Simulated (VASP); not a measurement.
Here is a VASP 6.6.1 calculation.

The input INCAR:

```
SYSTEM = ZnBr2
PREC = Accurate
ENCUT = 520
EDIFF = 1E-7
ISMEAR = -1
SIGMA = 0.05
LREAL = .FALSE.
LASPH = .TRUE.
NELM = 80
ALGO = Normal
ISIF = 2
LWAVE = .FALSE.
LCHARG = .FALSE.
GGA = PE
NBANDS = 20
```

File KPOINTS:

```
Automatic mesh
0
G
  8 8 4
  0 0 0
```

File POSCAR:

```
ZnBr2
1.0
    3.1604698800     -2.1405319500      0.0000000000
    3.1604698800      2.1405319500      0.0000000000
   -1.2406701800      0.0000000000      6.9558432300
Zn Br
1 2
Direct
    0.0185952900      0.9957552800      0.9948296500
    0.2304441200      0.2545147200      0.7800420400
    0.7509606000      0.7497300000      0.2251283100
```

Potentials or basis: VASP PAW PBE potentials, release 64 (Zn, Br).

Launch:

```console
$ cat potpaw_PBE.64/Zn/POTCAR potpaw_PBE.64/Br/POTCAR > POTCAR
$ mpirun -np 1 vasp_std > vasp.out
```

Task: Estimate the largest force.

Result: 1.148 eV/Å.

Task: What does it give for the pressure?

Result: -0.6 GPa.

Task: Predict the band gap on the k mesh.

Result: 3.02 eV, direct.

Forces on the atoms (eV/Å):
```
Zn  -0.737 -0.105  0.874
Br   0.485  0.043 -0.267
Br   0.253  0.062 -0.606
```

Caveat: forces of over 1 eV/Å show positions far from the minimum, so gaps and moduli don't describe the material at rest. A k mesh can miss the band edges.

Run time: the PBE single point behind this (3 atoms in its input) took 1.9 min on one MPI rank of AMD EPYC 9R45 (Zen 5). The host was shared, so the time is rough.
